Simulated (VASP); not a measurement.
# MgCu2 (Fd-3m) in VASP: relaxation of the atoms with r2SCAN

Aim: the relaxation of the atoms of MgCu2 with r2SCAN.

Everything below comes from runs of VASP 6.6.1. Logs are shortened: lines on timing, memory, paths and dates and some standing lists are left out, and cuts for length are marked.

### Step 1. The cell of the first run

It takes space group Fd-3m (No. 227, cubic). The conventional cell has a = 6.870 Å, b = 6.870 Å, c = 6.870 Å, α = 90.00°, β = 90.00°, γ = 90.00°. Mg (site symmetry -43m) has 12 Cu at 2.85 Å and 4 Mg at 2.97 Å within 3.8 Å. Within 3.2 Å of Cu (site symmetry -3m) lie 6 Cu at 2.43 Å and 6 Mg at 2.85 Å.

### Step 2. Relaxation of the atoms, r2SCAN

Contents of POSCAR:

```
MgCu2
1.0
    0.0000000000      3.4352129500      3.4352129500
    3.4352129500      0.0000000000      3.4352129500
    3.4352129500      3.4352129500      0.0000000000
Mg Cu
2 4
Direct
    0.0000000000      0.0000000000      0.0000000000
    0.2500000000      0.2500000000      0.2500000000
    0.6250000000      0.6250000000      0.6250000000
    0.1250000000      0.6250000000      0.6250000000
    0.6250000000      0.6250000000      0.1250000000
    0.6250000000      0.1250000000      0.6250000000
```

Contents of INCAR.step1:

```
PREC = Accurate ; ENCUT = 520
ISMEAR = -1 ; SIGMA = 0.1
LREAL = False ; LASPH = True
NELM = 60 ; GGA = PE
ALGO = Normal ; EDIFF = 1E-4
LWAVE = True ; LCHARG = False
```

Contents of INCAR.step2:

```
PREC = Accurate ; ENCUT = 520
EDIFF = 1E-6 ; ISMEAR = -1
SIGMA = 0.1 ; LREAL = False
LASPH = True ; NELM = 60
ALGO = Normal ; ISIF = 2
LWAVE = False ; LCHARG = False
METAGGA = R2SCAN ; LMIXTAU = True
IBRION = 2 ; NSW = 50
EDIFFG = -0.01 ; ISTART = 1
```

Contents of KPOINTS:

```
Automatic mesh
0
Gamma
  8 8 8
```

Potentials or basis: VASP PAW PBE potentials, release 64 (Mg, Cu).

Run with:

```sh
cat potpaw_PBE.64/Mg/POTCAR potpaw_PBE.64/Cu/POTCAR > POTCAR
cp INCAR.step1 INCAR
mpirun -np 1 vasp_std > vasp.out
cp INCAR.step2 INCAR
mpirun -np 1 vasp_std > vasp.out
```

OUTCAR:

```text
PREC = Accurate
   ENCUT = 520
   EDIFF = 1E-6
   ISMEAR = -1
   LREAL = False
   LASPH = True
   NELM = 60
   ISIF = 2
   METAGGA = R2SCAN
   IBRION = 2
   NSW = 50
   EDIFFG = -0.01
   ISTART = 1

 ion  position               nearest neighbor table
   1  0.000  0.000  0.000-   3 2.85   5 2.85   6 2.85   3 2.85   4 2.85   5 2.85   3 2.85   4 2.85
                             6 2.85   4 2.85   5 2.85   6 2.85   2 2.97   2 2.97   2 2.97   2 2.97
   2  0.250  0.250  0.250-   4 2.85   5 2.85   6 2.85   3 2.85   4 2.85   6 2.85   3 2.85   4 2.85
                             5 2.85   3 2.85   5 2.85   6 2.85   1 2.97   1 2.97   1 2.97   1 2.97
   3  0.625  0.625  0.625-   4 2.43   5 2.43   6 2.43   5 2.43   6 2.43   4 2.43   1 2.85   2 2.85
                             1 2.85   2 2.85   1 2.85   2 2.85
   4  0.125  0.625  0.625-   3 2.43   5 2.43   6 2.43   3 2.43   5 2.43   6 2.43   2 2.85   1 2.85
                             1 2.85   2 2.85   2 2.85   1 2.85
   5  0.625  0.625  0.125-   3 2.43   3 2.43   4 2.43   6 2.43   6 2.43   4 2.43   1 2.85   2 2.85
                             1 2.85   2 2.85   1 2.85   2 2.85
   6  0.625  0.125  0.625-   3 2.43   5 2.43   3 2.43   4 2.43   5 2.43   4 2.43   2 2.85   1 2.85
                             2 2.85   2 2.85   1 2.85   1 2.85

  LATTYP: Found a face centered cubic cell.
 ALAT       =     6.8704259000

  Lattice vectors:

 A1 = (   0.0000000000,   3.4352129500,   3.4352129500)
 A2 = (   3.4352129500,   0.0000000000,   3.4352129500)
 A3 = (   3.4352129500,   3.4352129500,   0.0000000000)

Analysis of symmetry for initial positions (statically):
=====================================================================
 Subroutine PRICEL returns:
 Original cell was already a primitive cell.

 Routine SETGRP: Setting up the symmetry group for a
 face centered cubic supercell.

 Subroutine GETGRP returns: Found 48 space group operations
 (whereof 24 operations were pure point group operations)
 out of a pool of 48 trial point group operations.

The static configuration has the point symmetry T_d .
 The point group associated with its full space group is O_h .

Analysis of symmetry for dynamics (positions and initial velocities):
=====================================================================
 Subroutine PRICEL returns:
 Original cell was already a primitive cell.

 Routine SETGRP: Setting up the symmetry group for a
 face centered cubic supercell.

 Subroutine GETGRP returns: Found 48 space group operations
 (whereof 24 operations were pure point group operations)
 out of a pool of 48 trial point group operations.

The dynamic configuration has the point symmetry T_d .
 The point group associated with its full space group is O_h .

 Subroutine INISYM returns: Found 48 space group operations
 (whereof 24 operations are pure point group operations),
 and found     1 'primitive' translations

----------------------------------------------------------------------------------------

                                     Primitive cell

  volume of cell :      81.0758

  direct lattice vectors                    reciprocal lattice vectors
     0.000000000  3.435212950  3.435212950    -0.145551384  0.145551384  0.145551384
     3.435212950  0.000000000  3.435212950     0.145551384 -0.145551384  0.145551384
     3.435212950  3.435212950  0.000000000     0.145551384  0.145551384 -0.145551384

  length of vectors
     4.858124744  4.858124744  4.858124744     0.252102393  0.252102393  0.252102393

  position of ions in fractional coordinates (direct lattice)
     0.000000000  0.000000000  0.000000000
     0.250000000  0.250000000  0.250000000
     0.625000000  0.625000000  0.625000000
     0.125000000  0.625000000  0.625000000
     0.625000000  0.625000000  0.125000000
     0.625000000  0.125000000  0.625000000

  ion indices of the primitive-cell ions
   primitive index   ion index
                 1           1
                 2           2
                 3           3
                 4           4
                 5           5
                 6           6

----------------------------------------------------------------------------------------

 KPOINTS: Automatic mesh

Automatic generation of k-mesh.
 Grid dimensions read from file:
 generate k-points for:    8    8    8

 Generating k-lattice:

  Cartesian coordinates                     Fractional coordinates (reciprocal lattice)
    -0.018193923  0.018193923  0.018193923     0.125000000  0.000000000  0.000000000
     0.018193923 -0.018193923  0.018193923     0.000000000  0.125000000  0.000000000
     0.018193923  0.018193923 -0.018193923     0.000000000  0.000000000  0.125000000

  Length of vectors
     0.031512799  0.031512799  0.031512799

  Shift w.r.t. Gamma in fractional coordinates (k-lattice)
     0.000000000  0.000000000  0.000000000

 Subroutine IBZKPT returns following result:
 ===========================================

 Found     29 irreducible k-points:

 Following reciprocal coordinates:
            Coordinates               Weight
  0.000000  0.000000  0.000000      1.000000
  0.125000  0.000000  0.000000      8.000000
  0.250000  0.000000  0.000000      8.000000
  0.375000  0.000000  0.000000      8.000000
  0.500000  0.000000  0.000000      4.000000
  0.125000  0.125000  0.000000      6.000000
[... 16 lines left out ...]
  0.500000  0.250000  0.125000     48.000000
 -0.375000  0.250000  0.125000     24.000000
 [... further k-points ...]
   k-points           NKPTS =     29   k-points in BZ     NKDIM =     29   number of bands    NBANDS=     28
   number of dos      NEDOS =    301   number of ions     NIONS =      6
   total plane-waves  NPLWV =  46656
   dimension x,y,z NGX =    36 NGY =   36 NGZ =   36
   dimension x,y,z NGXF=    72 NGYF=   72 NGZF=   72
   ions per type =               2   4
   NGX,Y,Z   is equivalent  to a cutoff of  12.32, 12.32, 12.32 a.u.
   NGXF,Y,Z  is equivalent  to a cutoff of  24.64, 24.64, 24.64 a.u.
 SYSTEM =  unknown system
   PREC   = accura    normal or accurate (medium, high low for compatibility)
   ISTART =      1    job   : 0-new  1-cont  2-samecut
   ICHARG =      0    charge: 1-file 2-atom 10-const
   ISPIN  =      1    spin polarized calculation?
   LNONCOLLINEAR =      F non collinear calculations
   LSORBIT =      F    spin-orbit coupling
   LASPH  =      T    aspherical Exc in radial PAW
   ENCUT  =  520.0 eV  38.22 Ry    6.18 a.u.   9.03  9.03  9.03*2*pi/ulx,y,z
   NELM   =     60;   NELMIN=  2; NELMDL=  0     # of ELM steps
   EDIFF  = 0.1E-05   stopping-criterion for ELM
   LREAL  =      F    real-space projection
   EDIFFG = -.1E-01   stopping-criterion for IOM
   NSW    =     50    number of steps for IOM
   IBRION =      2    ionic relax: 0-MD 1-quasi-New 2-CG
   NFREE  =      1    steps in history (QN), initial steepest desc. (CG)
   ISIF   =      2    stress and relaxation
   ISYM   =      2    0-nonsym 1-usesym 2-fastsym
   POTIM  = 0.5000    time-step for ionic-motion
   TEBEG  =    0.0;   TEEND  =   0.0 temperature during run
   PSTRESS=    0.0 pullay stress
   NELECT =      48.0000    total number of electrons
   NUPDOWN=      -1.0000    fix difference up-down
   EMIN   =  10.00;   EMAX   =-10.00  energy-range for DOS
   EFERMI =   0.00;   METHOD = LEGACY
   ISMEAR =    -1;   SIGMA  =   0.10  broadening in eV -4-tet -1-fermi 0-gaus
   EFERMI_NEDOS =   21; number of points for ismear=-14 and -15
   IALGO  =     38    algorithm
   IMIX   =      4    mixing-type and parameters
     AMIX     =   0.40;   BMIX     =  1.00
     AMIX_MAG =   1.60;   BMIX_MAG =  1.00
  volume/ion in A,a.u.               =      13.51        91.19
  Fermi-wavevector in a.u.,A,eV,Ry     =   1.374648  2.597709 25.710355  1.889658
  Thomas-Fermi vector in A             =   2.500056
   LORBIT       =      0    0 simple, 1 ext, 2 COOP (PROOUT), +10 PAW based schemes
   METAGGA = R2SCAN    functional components
   LHFCALC =     F    Hartree Fock is set to
   AEXX    =    0.0000 exact exchange contribution
   IVDW    =     0    specifies the selected vdW correction
   LEPSILON=     F    determine dielectric tensor
   LRPA    =     F    only Hartree local field effects (RPA)
 conjugate gradient relaxation of ions
 non-spin polarized calculation
  energy-cutoff  :      520.00
  volume of cell :       81.08
 maximum number of plane-waves:      2204
   NGX = 19   NGY = 19   NGZ = 19

 number of electron      48.0000016 magnetization

 Free energy of the ion-electron system (eV)
  ---------------------------------------------------
  ext. energy  EPLUGINS =         0.00000000
  ---------------------------------------------------
  free energy    TOTEN  =       -52.36919969 eV

  energy without entropy =      -52.29407473  energy(sigma->0) =      -52.33163721

 E-fermi :   6.0661     XC(G=0): -12.2529

 val. band max:        6.0594181810   @ k =   0.2500   0.0000   0.0000
 cond. band min:       6.0783578347   @ k =   0.3750   0.0000   0.0000
 fundamental gap:      0.0189396537
 Fermi energy:         6.0661014440

 k-point     1 :       0.0000    0.0000    0.0000
  band No.  band energies     occupation
      1      -3.3098      2.00000
      2       0.6202      2.00000
      3       1.4280      2.00000
      4       1.4280      2.00000
      5       1.4281      2.00000
      6       1.7681      2.00000
[... 20 lines left out ...]
     27       9.1102      0.00000
     28       9.3067      0.00000

 k-point     2 :       0.1250    0.0000    0.0000
  band No.  band energies     occupation
      1      -3.1500      2.00000
      2       0.6683      2.00000
      3       1.4286      2.00000
      4       1.4685      2.00000
      5       1.4685      2.00000
      6       1.7092      2.00000
[... 674 lines left out ...]
 k-point    24 :      -0.3750    0.2500    0.1250
  band No.  band energies     occupation
      1      -0.8780      2.00000
      2      -0.0599      2.00000
      3       1.2911      2.00000
      4       1.4591      2.00000
      5       1.7711      2.00000
      6       1.8841      2.00000
[... 20 lines left out ...]
     27      10.2431      0.00000
     28      10.6062      0.00000

 [... further k-points ...]

------------------------ aborting loop because EDIFF is reached ----------------------------------------

  FORCE on cell =-STRESS in cart. coord.  units (eV):
  Direction    XX          YY          ZZ          XY          YZ          ZX
  --------------------------------------------------------------------------------------
  -------------------------------------------------------------------------------------
  Total        2.2988121      2.2988121      2.2988121      0.0000000      0.0000000      0.0000000
  in kB       45.4279434     45.4279434     45.4279434      0.0000000      0.0000000      0.0000000
  external PRESSURE =      45.4279434 kB  Pullay stress =       0.0000000 kB

 VOLUME and BASIS-vectors are now :
 -----------------------------------------------------------------------------
  energy-cutoff  :      520.00
  volume of cell :       81.08
      direct lattice vectors                 reciprocal lattice vectors
     0.000000000  3.435212950  3.435212950    -0.145551384  0.145551384  0.145551384
     3.435212950  0.000000000  3.435212950     0.145551384 -0.145551384  0.145551384
     3.435212950  3.435212950  0.000000000     0.145551384  0.145551384 -0.145551384

 POSITION                                       TOTAL-FORCE (eV/Angst)
 -----------------------------------------------------------------------------------
      0.00000      0.00000      0.00000        -0.000000     -0.000000     -0.000000
      1.71761      1.71761      1.71761        -0.000000      0.000000      0.000000
      4.29402      4.29402      4.29402         0.000000      0.000000      0.000000
      4.29402      2.57641      2.57641         0.000000      0.000000      0.000000
      2.57641      2.57641      4.29402         0.000000      0.000000      0.000000
      2.57641      4.29402      2.57641         0.000000      0.000000      0.000000
 -----------------------------------------------------------------------------------
    total drift:                                0.000000      0.000000      0.000000

  FREE ENERGIE OF THE ION-ELECTRON SYSTEM (eV)
  ---------------------------------------------------
  free  energy   TOTEN  =       -52.3691996853 eV

  energy  without entropy=      -52.2940747334  energy(sigma->0) =      -52.33163721

 reached required accuracy - stopping structural energy minimisation
```

It took 3.9 min on 1 thread of Oxide Virtual Turin-like, shared host; peak memory 0.21 GiB.

Results:

- Free energy: -52.3692 eV
- Pressure after relaxing: 4.5 GPa
- Band gap on the k mesh: zero (bands 24 and 25 overlap by 0.88 eV)

Final structure:
```cif
data_structure
_symmetry_space_group_name_H-M 'P 1'
_symmetry_Int_Tables_number 1
_cell_length_a 4.8581
_cell_length_b 4.8581
_cell_length_c 4.8581
_cell_angle_alpha 60.000
_cell_angle_beta 60.000
_cell_angle_gamma 60.000
_cell_volume 81.08
loop_
_atom_site_label
_atom_site_type_symbol
_atom_site_fract_x
_atom_site_fract_y
_atom_site_fract_z
_atom_site_occupancy
Mg1 Mg 0.00000 0.00000 0.00000 1
Mg2 Mg 0.25000 0.25000 0.25000 1
Cu1 Cu 0.62500 0.62500 0.62500 1
Cu2 Cu 0.12500 0.62500 0.62500 1
Cu3 Cu 0.62500 0.62500 0.12500 1
Cu4 Cu 0.62500 0.12500 0.62500 1
```

Caveat: the relaxation stopped at its first step, so nothing moved; the PAW data sets were made with another functional, which shifts forces and pressure a little.
